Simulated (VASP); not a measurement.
# Gap, carriers and strain in CaS (Fm-3m), part 4 of 8

Wanted: where the band edges of CaS lie, how heavy the carriers are and how strain moves the gap. The start is a cell from a database of measured crystal structures.

VASP 6.6.1, plane waves and PAW; the level of theory is named at each step.

So far, least gap on mesh and path (eV): step 3 (bands on a dense mesh, PBE) 2.35; step 5 (bands with spin-orbit coupling, PBE, spin-orbit coupling) 2.31.

The database entry behind the starting cell differs from later determinations by our own check (0.1 to 0.3 % short, probably kX units), so it need not match the best structure at ambient conditions.

## Step 7: Dielectric tensor, Born charges and zone-centre modes

This step: PBE; plane waves and PAW (Ca_sv, S) (VASP 6.6.1).

Perturbation theory gives the screening, the Born charges and the zone-centre modes; it wants a tight threshold.

The input, INCAR:

```
SYSTEM = CaS
PREC = Accurate
ENCUT = 400
EDIFF = 1E-08
NELM = 100
ISMEAR = 0
SIGMA = 0.02
LREAL = .FALSE.
ALGO = Normal
GGA = PE
NBANDS = 14
LORBIT = 11
LWAVE = .FALSE.
LCHARG = .FALSE.
KPAR = 4
IBRION = 8
LEPSILON = .TRUE.
```

The input, POSCAR:

```
CaS
1.0
    0.0000000000      2.8430000000      2.8430000000
    2.8430000000      0.0000000000      2.8430000000
    2.8430000000      2.8430000000      0.0000000000
Ca S
1 1
Direct
    0.0000000000      0.0000000000      0.0000000000
    0.5000000000      0.5000000000      0.5000000000
```

The input, KPOINTS:

```
Automatic mesh
0
Gamma
12 12 12
0 0 0
```

PAW data sets: Ca_sv and S (PBE family, release 64).

Command:

```
mpirun -np 4 vasp_std
```

Log:

```text
[... set-up lines as in an earlier step ...]
 entering main loop
       N       E                     dE             d eps       ncg     rms          rms(c)
DAV:   1     0.967604279044E+02    0.96760E+02   -0.66373E+03  2016   0.879E+02
DAV:   2    -0.640500763911E+01   -0.10317E+03   -0.98085E+02  2466   0.239E+02
DAV:   3    -0.104126468410E+02   -0.40076E+01   -0.39782E+01  2694   0.464E+01
DAV:   4    -0.106163325315E+02   -0.20369E+00   -0.20359E+00  2986   0.923E+00
DAV:   5    -0.106180409373E+02   -0.17084E-02   -0.17083E-02  2694   0.940E-01    0.506E+00
DAV:   6    -0.103632425339E+02    0.25480E+00   -0.47549E-01  2388   0.345E+00    0.341E+00
DAV:   7    -0.103557993220E+02    0.74432E-02   -0.11676E-01  2774   0.210E+00    0.179E+00
DAV:   8    -0.103622828672E+02   -0.64835E-02   -0.19054E-02  2148   0.119E+00    0.231E-01
DAV:   9    -0.103620192227E+02    0.26364E-03   -0.11567E-03  2532   0.316E-01    0.834E-02
DAV:  10    -0.103622641740E+02   -0.24495E-03   -0.33302E-04  2694   0.134E-01    0.269E-02
DAV:  11    -0.103623040850E+02   -0.39911E-04   -0.82782E-05  2214   0.801E-02    0.210E-02
DAV:  12    -0.103623035273E+02    0.55767E-06   -0.42069E-06  2764   0.142E-02    0.748E-03
DAV:  13    -0.103623033347E+02    0.19266E-06   -0.76511E-07  2400   0.602E-03    0.168E-03
DAV:  14    -0.103623032429E+02    0.91754E-07   -0.20675E-08  2450   0.126E-03    0.129E-03
DAV:  15    -0.103623032887E+02   -0.45758E-07   -0.65807E-09  1212   0.649E-04    0.881E-05
DAV:  16    -0.103623032952E+02   -0.65245E-08   -0.10961E-09  1104   0.251E-04
   1 F= -.10362303E+02 E0= -.10362303E+02  d E =-.622016E-11
 Linear response reoptimize wavefunctions to high precision
DAV:   1    -0.103623032933E+02    0.19163E-08   -0.17131E-10  1404   0.101E-04
DAV:   2    -0.103623032933E+02   -0.27057E-10   -0.57346E-11  1104   0.437E-05
 Linear response G [H, r] |phi>, progress :
  Direction:   1
       N       E                     dE             d eps       ncg     rms
RMM:   1    -0.573809930889E+02   -0.57381E+02    0.57908E+02  3636   0.158E+02
RMM:   2    -0.576633135840E+02   -0.28232E+00   -0.13094E+01  3696   0.268E+01
RMM:   3    -0.585142416809E+02   -0.85093E+00   -0.34575E+00  4511   0.910E+00
RMM:   4    -0.586356030866E+02   -0.12136E+00   -0.11091E+00  4914   0.345E+00
RMM:   5    -0.586686238366E+02   -0.33021E-01   -0.19179E-01  4820   0.139E+00
RMM:   6    -0.586740304155E+02   -0.54066E-02   -0.39809E-02  4984   0.605E-01
RMM:   7    -0.586751633262E+02   -0.11329E-02   -0.68919E-03  5020   0.260E-01
RMM:   8    -0.586751540151E+02    0.93111E-05    0.42821E-03  5064   0.122E-01
RMM:   9    -0.586754139278E+02   -0.25991E-03    0.61278E-03  5004   0.549E-02
RMM:  10    -0.586754234781E+02   -0.95503E-05    0.12334E-03  4980   0.269E-02
RMM:  11    -0.586754003120E+02    0.23166E-04    0.19360E-04  4880   0.132E-02
RMM:  12    -0.586754016262E+02   -0.13142E-05    0.30075E-04  4764   0.690E-03
RMM:  13    -0.586754011167E+02    0.50954E-06    0.35446E-05  4560   0.355E-03
RMM:  14    -0.586754032090E+02   -0.20923E-05    0.34150E-05  4345   0.205E-03
RMM:  15    -0.586754067485E+02   -0.35395E-05   -0.26321E-05  4004   0.129E-03
RMM:  16    -0.586754010889E+02    0.56595E-05    0.32421E-05  3626   0.888E-04
RMM:  17    -0.586754009957E+02    0.93212E-07    0.69231E-06  3286   0.662E-04
RMM:  18    -0.586754004874E+02    0.50830E-06    0.11085E-05  3052   0.548E-04
RMM:  19    -0.586754020445E+02   -0.15571E-05   -0.68009E-05  2837   0.492E-04
RMM:  20    -0.586754009775E+02    0.10670E-05    0.37397E-05  2673   0.458E-04
RMM:  21    -0.586754011154E+02   -0.13796E-06   -0.45416E-06  2571   0.440E-04
RMM:  22    -0.586754004829E+02    0.63257E-06    0.13573E-05  2468   0.431E-04
RMM:  23    -0.586754019161E+02   -0.14332E-05   -0.45865E-05  2361   0.424E-04
 Linear response G [H, r] |phi>, progress :
  Direction:   2
       N       E                     dE             d eps       ncg     rms
RMM:   1    -0.552892356376E+02   -0.55289E+02    0.55909E+02  3662   0.152E+02
RMM:   2    -0.529598631120E+02    0.23294E+01   -0.13538E+01  3694   0.266E+01
RMM:   3    -0.534409316818E+02   -0.48107E+00   -0.21202E+00  4488   0.832E+00
RMM:   4    -0.535153772937E+02   -0.74446E-01   -0.55425E-01  4917   0.285E+00
RMM:   5    -0.535346990784E+02   -0.19322E-01   -0.10370E-01  4908   0.111E+00
RMM:   6    -0.535376571994E+02   -0.29581E-02   -0.19897E-02  5042   0.468E-01
RMM:   7    -0.535382265696E+02   -0.56937E-03   -0.32996E-03  5094   0.206E-01
RMM:   8    -0.535383525061E+02   -0.12594E-03    0.14127E-03  5100   0.961E-02
RMM:   9    -0.535383808688E+02   -0.28363E-04    0.23640E-03  5105   0.452E-02
RMM:  10    -0.535383893732E+02   -0.85044E-05   -0.21467E-04  5076   0.218E-02
RMM:  11    -0.535383909390E+02   -0.15658E-05    0.46417E-04  4987   0.108E-02
RMM:  12    -0.535383916992E+02   -0.76023E-06    0.11194E-05  4836   0.552E-03
RMM:  13    -0.535383918110E+02   -0.11180E-06    0.15642E-04  4663   0.301E-03
RMM:  14    -0.535383919170E+02   -0.10593E-06   -0.38922E-05  4484   0.167E-03
RMM:  15    -0.535383919242E+02   -0.72394E-08    0.43306E-05  4174   0.104E-03
RMM:  16    -0.535383920035E+02   -0.79347E-07   -0.20944E-05  3794   0.686E-04
RMM:  17    -0.535383919249E+02    0.78602E-07    0.13357E-05  3487   0.515E-04
RMM:  18    -0.535383920777E+02   -0.15276E-06   -0.14612E-05  3198   0.424E-04
RMM:  19    -0.535383919785E+02    0.99234E-07    0.12482E-07  2935   0.387E-04
RMM:  20    -0.535383921136E+02   -0.13514E-06   -0.12054E-05  2714   0.364E-04
RMM:  21    -0.535383920191E+02    0.94475E-07   -0.18105E-06  2595   0.356E-04
RMM:  22    -0.535383920499E+02   -0.30827E-07   -0.11652E-05  2493   0.349E-04
RMM:  23    -0.535383920174E+02    0.32557E-07   -0.35898E-06  2393   0.347E-04
 Linear response G [H, r] |phi>, progress :
  Direction:   3
       N       E                     dE             d eps       ncg     rms
RMM:   1    -0.532491464569E+02   -0.53249E+02    0.62781E+02  3524   0.157E+02
RMM:   2    -0.513697631488E+02    0.18794E+01   -0.15542E+01  3541   0.256E+01
RMM:   3    -0.519908404127E+02   -0.62108E+00   -0.39870E+00  4356   0.899E+00
RMM:   4    -0.521305137842E+02   -0.13967E+00   -0.14099E+00  4614   0.344E+00
RMM:   5    -0.521754301585E+02   -0.44916E-01   -0.23552E-01  4578   0.144E+00
RMM:   6    -0.521822840159E+02   -0.68539E-02   -0.41344E-02  4674   0.633E-01
RMM:   7    -0.521835798362E+02   -0.12958E-02   -0.15944E-02  4775   0.288E-01
RMM:   8    -0.521838925931E+02   -0.31276E-03   -0.19289E-03  4685   0.135E-01
RMM:   9    -0.521839549243E+02   -0.62331E-04    0.13384E-03  4550   0.594E-02
[...]
RMM:   9    -0.568814643056E+00   -0.53016E-04   -0.14133E-04 11030   0.154E-02    0.381E-03
RMM:  10    -0.568846504160E+00   -0.31861E-04   -0.60561E-05 11074   0.719E-03    0.160E-03
RMM:  11    -0.568839501800E+00    0.70024E-05   -0.35230E-05 10819   0.373E-03    0.447E-04
RMM:  12    -0.568841679284E+00   -0.21775E-05   -0.14769E-05 10953   0.179E-03    0.366E-04
RMM:  13    -0.568838137895E+00    0.35414E-05   -0.70413E-06 10821   0.807E-04    0.107E-04
RMM:  14    -0.568838638621E+00   -0.50073E-06   -0.35658E-06 11146   0.370E-04    0.136E-05
RMM:  15    -0.568838925827E+00   -0.28721E-06   -0.14788E-06 10094   0.170E-04    0.187E-05
RMM:  16    -0.568838776940E+00    0.14889E-06   -0.65501E-07  7904   0.848E-05    0.154E-05
RMM:  17    -0.568838895524E+00   -0.11858E-06   -0.29715E-07  6202   0.563E-05    0.221E-06
 change of polarisation eV/A/(eV/A) component  2 :     0.143     1.021     0.010
 dielectric tensor                  component  2 :     0.564     5.021     0.041
 Linear response to external field, progress :
  Direction:   3
       N       E                     dE             d eps       ncg     rms          rms(c)
RMM:   1    -0.540113684870E+00   -0.54011E+00   -0.19362E+00 10320   0.493E+00
RMM:   2    -0.565062735479E+00   -0.24949E-01   -0.83396E-02  8815   0.116E+00    0.152E+00
RMM:   3    -0.523093342891E+00    0.41969E-01   -0.10437E-01  9045   0.151E+00    0.761E-01
RMM:   4    -0.543879609288E+00   -0.20786E-01   -0.53511E-02  9782   0.113E+00    0.252E-01
RMM:   5    -0.566401707694E+00   -0.22522E-01   -0.53614E-03  9767   0.452E-01    0.738E-02
RMM:   6    -0.566915797419E+00   -0.51409E-03   -0.15153E-03 10560   0.179E-01    0.354E-02
RMM:   7    -0.568592587218E+00   -0.16768E-02   -0.28203E-04 10240   0.850E-02    0.804E-03
RMM:   8    -0.568762238334E+00   -0.16965E-03   -0.13527E-04 11042   0.370E-02    0.746E-03
RMM:   9    -0.568814758738E+00   -0.52520E-04   -0.95295E-05 11032   0.155E-02    0.378E-03
RMM:  10    -0.568846814967E+00   -0.32056E-04   -0.48667E-05 11065   0.725E-03    0.168E-03
RMM:  11    -0.568839451848E+00    0.73631E-05   -0.29431E-05 10801   0.381E-03    0.457E-04
RMM:  12    -0.568841089462E+00   -0.16376E-05   -0.12358E-05 10982   0.180E-03    0.318E-04
RMM:  13    -0.568838143746E+00    0.29457E-05   -0.59295E-06 10903   0.797E-04    0.105E-04
RMM:  14    -0.568838724944E+00   -0.58120E-06   -0.27579E-06 11080   0.366E-04    0.118E-05
RMM:  15    -0.568838862881E+00   -0.13794E-06   -0.13248E-06 10147   0.170E-04    0.110E-05
RMM:  16    -0.568838778267E+00    0.84613E-07   -0.53253E-07  7760   0.837E-05    0.148E-05
RMM:  17    -0.568838899463E+00   -0.12120E-06   -0.31317E-07  6186   0.565E-05    0.188E-06
 change of polarisation eV/A/(eV/A) component  3 :     0.028     0.118     1.021
 dielectric tensor                  component  3 :     0.110     0.466     5.021
 Linear response DOF=           2
 Linear response progress:
  Degree of freedom:   1/  2
       N       E                     dE             d eps       ncg     rms          rms(c)
RMM:   1    -0.458613099718E+00   -0.45861E+00    0.94407E-01  5175   0.117E+01
RMM:   2    -0.409155236074E+00    0.49458E-01   -0.83434E-02  7297   0.256E+00    0.203E-01
RMM:   3    -0.409927896841E+00   -0.77266E-03   -0.18387E-02  9379   0.748E-01    0.142E-01
RMM:   4    -0.410508645053E+00   -0.58075E-03   -0.32669E-03 10416   0.296E-01    0.737E-02
RMM:   5    -0.410682088969E+00   -0.17344E-03   -0.46758E-04 10043   0.117E-01    0.711E-03
RMM:   6    -0.410736868453E+00   -0.54779E-04   -0.15572E-04 11077   0.556E-02    0.102E-02
RMM:   7    -0.410743540569E+00   -0.66721E-05   -0.35938E-05 10671   0.265E-02    0.247E-03
RMM:   8    -0.410730420046E+00    0.13121E-04   -0.23939E-05 11171   0.143E-02    0.725E-04
RMM:   9    -0.410730385492E+00    0.34554E-07   -0.10432E-05 11519   0.808E-03    0.126E-03
RMM:  10    -0.410730110638E+00    0.27485E-06   -0.77191E-06 11108   0.532E-03    0.302E-04
RMM:  11    -0.410730010140E+00    0.10050E-06   -0.62801E-06 11607   0.367E-03    0.175E-04
RMM:  12    -0.410730257290E+00   -0.24715E-06   -0.57810E-06 11627   0.280E-03    0.637E-05
RMM:  13    -0.410730414264E+00   -0.15697E-06   -0.31497E-06 12054   0.223E-03    0.568E-05
RMM:  14    -0.410730223919E+00    0.19035E-06   -0.13345E-06 10563   0.190E-03    0.105E-04
RMM:  15    -0.410730591414E+00   -0.36750E-06   -0.30313E-06 11494   0.160E-03    0.114E-04
RMM:  16    -0.410730437841E+00    0.15357E-06   -0.42853E-08 10641   0.138E-03    0.136E-04
RMM:  17    -0.410731131166E+00   -0.69332E-06   -0.58964E-07  8754   0.127E-03    0.679E-05
RMM:  18    -0.410731635618E+00   -0.50445E-06   -0.14905E-06  9812   0.110E-03    0.457E-05
RMM:  19    -0.410731743694E+00   -0.10808E-06   -0.16333E-06 10789   0.923E-04    0.494E-05
RMM:  20    -0.410731850890E+00   -0.10720E-06   -0.61488E-07 10731   0.807E-04    0.495E-05
RMM:  21    -0.410732087491E+00   -0.23660E-06   -0.19169E-07  9961   0.731E-04    0.378E-05
RMM:  22    -0.410732285021E+00   -0.19753E-06   -0.86997E-07  9958   0.635E-04    0.357E-05
RMM:  23    -0.410732248489E+00    0.36532E-07    0.88263E-08 10524   0.549E-04    0.285E-05
RMM:  24    -0.410732374464E+00   -0.12597E-06   -0.77660E-07  9816   0.485E-04    0.262E-05
RMM:  25    -0.410732348190E+00    0.26274E-07    0.72389E-07  9909   0.433E-04    0.231E-05
RMM:  26    -0.410732572426E+00   -0.22424E-06   -0.78144E-07 10387   0.387E-04    0.180E-05
RMM:  27    -0.410732581002E+00   -0.85756E-08    0.32031E-07 10591   0.346E-04    0.128E-05
RMM:  28    -0.410732723885E+00   -0.14288E-06   -0.12815E-07 11106   0.314E-04    0.537E-06
RMM:  29    -0.410732736471E+00   -0.12585E-07    0.26227E-07 10183   0.270E-04    0.437E-06
RMM:  30    -0.410732811211E+00   -0.74740E-07   -0.11807E-07 10128   0.243E-04    0.388E-06
RMM:  31    -0.410732790726E+00    0.20485E-07    0.14343E-07  9064   0.213E-04    0.628E-06
RMM:  32    -0.410732803613E+00   -0.12887E-07   -0.26290E-08  7620   0.191E-04    0.899E-06
RMM:  33    -0.410732783193E+00    0.20421E-07    0.13507E-07  8837   0.173E-04    0.128E-05
RMM:  34    -0.410732792620E+00   -0.94268E-08    0.67248E-08  5840   0.153E-04    0.144E-05
 first order change of Fermi-energy   0.18396E-03
 force on displaced ion       1 direction 1 :  -3.261   0.000   0.000
 Born effective charge ion    1 direction 1 :   2.363   0.000   0.000
 Linear response progress:
  Degree of freedom:   2/  2
       N       E                     dE             d eps       ncg     rms          rms(c)
RMM:   1    -0.117146388049E+00   -0.11715E+00   -0.68112E-02 10684   0.165E+00
RMM:   2    -0.108012064101E+00    0.91343E-02   -0.92708E-03  8898   0.496E-01    0.116E-01
RMM:   3    -0.108699914811E+00   -0.68785E-03   -0.83138E-04  8603   0.154E-01    0.396E-02
RMM:   4    -0.109476385199E+00   -0.77647E-03   -0.23776E-04  8622   0.682E-02    0.191E-02
RMM:   5    -0.109578254891E+00   -0.10187E-03   -0.46323E-05  9752   0.259E-02    0.149E-02
RMM:   6    -0.109607277719E+00   -0.29023E-04   -0.72062E-06  8976   0.137E-02    0.387E-03
RMM:   7    -0.109629813882E+00   -0.22536E-04   -0.26821E-06  9822   0.558E-03    0.147E-03
RMM:   8    -0.109621882094E+00    0.79318E-05    0.79187E-06 10263   0.249E-03    0.500E-04
RMM:   9    -0.109625433961E+00   -0.35519E-05   -0.10499E-05 10527   0.103E-03    0.107E-04
RMM:  10    -0.109625158029E+00    0.27593E-06    0.14616E-05 10737   0.475E-04    0.564E-05
RMM:  11    -0.109624436542E+00    0.72149E-06    0.43543E-07 10684   0.205E-04    0.256E-05
RMM:  12    -0.109624399991E+00    0.36551E-07   -0.67403E-07 11121   0.851E-05    0.293E-05
RMM:  13    -0.109624393867E+00    0.61239E-08    0.28421E-07 11011   0.370E-05    0.658E-06
RMM:  14    -0.109624375757E+00    0.18111E-07   -0.75349E-08 10672   0.180E-05    0.551E-06
RMM:  15    -0.109624383710E+00   -0.79529E-08   -0.37830E-09 10502   0.903E-06    0.153E-06
 first order change of Fermi-energy   0.37339E-03
 force on displaced ion       2 direction 1 :  -3.264   0.000   0.000
 Born effective charge ion    2 direction 1 :  -2.364   0.000   0.000
 Born effective charges drift removed
 Linear response finished
```

It took 3 min on 4 MPI ranks of AMD EPYC 9R45, shared host; peak memory 1.2 GiB; 11 min of CPU time.

OUTCAR, selected parts (step 7):

```text
   k-points           NKPTS =     72   k-points in BZ     NKDIM =     72   number of bands    NBANDS=     14

   NELECT =      16.0000    total number of electrons

  Total        0.2773178      0.2773178      0.2773178     -0.0000000      0.0000000     -0.0000000
  in kB        9.6678024      9.6678024      9.6678024     -0.0000000      0.0000000     -0.0000000
  external PRESSURE =       9.6678024 kB  Pullay stress =       0.0000000 kB

 MACROSCOPIC STATIC DIELECTRIC TENSOR (including local field effects in DFT)
 ------------------------------------------------------
           5.020719     0.000000     0.000000
           0.000000     5.020719     0.000000
           0.000000    -0.000000     5.020719
 ------------------------------------------------------

 PIEZOELECTRIC TENSOR (including local field effects)  for field in x, y, z        (C/m^2)
          XX          YY          ZZ          XY          YZ          ZX
  --------------------------------------------------------------------------------
  x     0.00000     0.00000     0.00000     0.00000     0.00000     0.00000
  y     0.00000     0.00000     0.00000     0.00000     0.00000     0.00000
  z     0.00000     0.00000     0.00000     0.00000     0.00000     0.00000

 BORN EFFECTIVE CHARGES (including local field effects) (in |e|, cummulative output)
 ---------------------------------------------------------------------------------
 ion    1
    1     2.36342    -0.00000     0.00000
    2     0.00000     2.36342     0.00000
    3     0.00000     0.00000     2.36342
 ion    2
    1    -2.36342     0.00000    -0.00000
    2    -0.00000    -2.36342    -0.00000
    3     0.00000    -0.00000    -2.36342

 Eigenvectors and eigenvalues of the dynamical matrix
 ----------------------------------------------------

   1 f  =    6.690402 THz    42.037034 2PiTHz  223.167781 cm-1    27.669266 meV
             X         Y         Z           dx          dy          dz
      0.000000  0.000000  0.000000    -0.000918   -0.268191    0.610225
      2.843000  2.843000  2.843000     0.001026    0.299934   -0.682449

   2 f  =    6.690402 THz    42.037034 2PiTHz  223.167781 cm-1    27.669266 meV
             X         Y         Z           dx          dy          dz
      0.000000  0.000000  0.000000    -0.001716   -0.610222   -0.268193
      2.843000  2.843000  2.843000     0.001919    0.682447    0.299935

   3 f  =    6.690402 THz    42.037034 2PiTHz  223.167781 cm-1    27.669266 meV
             X         Y         Z           dx          dy          dz
      0.000000  0.000000  0.000000    -0.666557    0.001940   -0.000150
      2.843000  2.843000  2.843000     0.745449   -0.002170    0.000167

   4 f/i=    0.001150 THz     0.007223 2PiTHz    0.038343 cm-1     0.004754 meV
             X         Y         Z           dx          dy          dz
      0.000000  0.000000  0.000000     0.277428    0.687641    0.076696
      2.843000  2.843000  2.843000     0.248067    0.614867    0.068579

   5 f/i=    0.001150 THz     0.007223 2PiTHz    0.038343 cm-1     0.004754 meV
             X         Y         Z           dx          dy          dz
      0.000000  0.000000  0.000000    -0.690184    0.269208    0.082896
      2.843000  2.843000  2.843000    -0.617141    0.240717    0.074123

   6 f/i=    0.001150 THz     0.007223 2PiTHz    0.038343 cm-1     0.004754 meV
             X         Y         Z           dx          dy          dz
      0.000000  0.000000  0.000000    -0.048770    0.101860   -0.736848
      2.843000  2.843000  2.843000    -0.043608    0.091080   -0.658866

 MACROSCOPIC STATIC DIELECTRIC TENSOR IONIC CONTRIBUTION
 ------------------------------------------------------
           6.741378    -0.000000    -0.000000
          -0.000000     6.741378     0.000000
          -0.000000     0.000000     6.741378
 ------------------------------------------------------

 ELASTIC MODULI CONTR FROM IONIC RELAXATION (kBar)
 Direction    XX          YY          ZZ          XY          YZ          ZX
 --------------------------------------------------------------------------------
 XX           0.0000      0.0000      0.0000      0.0000      0.0000      0.0000
 YY           0.0000      0.0000      0.0000      0.0000      0.0000      0.0000
 ZZ           0.0000      0.0000      0.0000      0.0000      0.0000      0.0000
 XY           0.0000      0.0000      0.0000      0.0000      0.0000      0.0000
 YZ           0.0000      0.0000      0.0000      0.0000      0.0000      0.0000
 ZX           0.0000      0.0000      0.0000      0.0000      0.0000      0.0000
 --------------------------------------------------------------------------------

 PIEZOELECTRIC TENSOR IONIC CONTR  for field in x, y, z        (C/m^2)
          XX          YY          ZZ          XY          YZ          ZX
  --------------------------------------------------------------------------------
  x     0.00000     0.00000     0.00000     0.00000     0.00000     0.00000
  y     0.00000     0.00000     0.00000     0.00000     0.00000     0.00000
  z     0.00000     0.00000     0.00000     0.00000     0.00000     0.00000

[... 8 parts as in an earlier step ...]

[... 3 further parts left out ...]
```

Energies printed during the response cycles are not total energies of the cell.

Numbers from this step:

```
bands                     : 14
irreducible k-points      : 72
pressure of the cell      : 0.9668 GPa
largest force of the cell : 0 eV/Å
Fermi energy              : 2.840 eV
least direct gap at k     : 0.5, 0.5, 0
gap on the k-mesh         : 2.345 eV
```

Electronic dielectric tensor with local fields:

```
5.02 0.00 0.00
0.00 5.02 0.00
0.00 0.00 5.02
```

Ionic part of the static dielectric tensor:

```
6.74 0.00 0.00
0.00 6.74 0.00
0.00 0.00 6.74
```

Born effective charge (e), principal values of the symmetric part by kind of site:

```
atom  atoms with these values    low  middle   high   mean
 Ca1                        1   2.36    2.36   2.36   2.36
  S2                        1  -2.36   -2.36  -2.36  -2.36
```

In full for Ca1:

```
2.36 0.00 0.00
0.00 2.36 0.00
0.00 0.00 2.36
```

Infrared lines, with heights relative to the strongest:

```
position (cm⁻¹)  lines merged  squared mode dipole, relative
            223             3                            100
```

(Continued in part 5 of 8.)

[Lines on the potential files, build, host, timing and source positions are cut from VASP's logs without a mark.]

[Logs are printed without paths, hosts, clocks, repeated set-up lines and the standing remarks that a program may print on its own settings, such as how far it seeks lower states.]

[Hosts, paths, dates, database ids (printed as entryN), source tags and the programs' standing remarks are cut or masked in the printed files.]

[In band tables of VASP the shares of atoms and orbitals are scaled to a sum of 1 inside the atoms' spheres.]

[Gaps and slopes under strain along one axis are those of the sampled path and mesh points; where strain splits equal valleys, another of them can be the edge.]
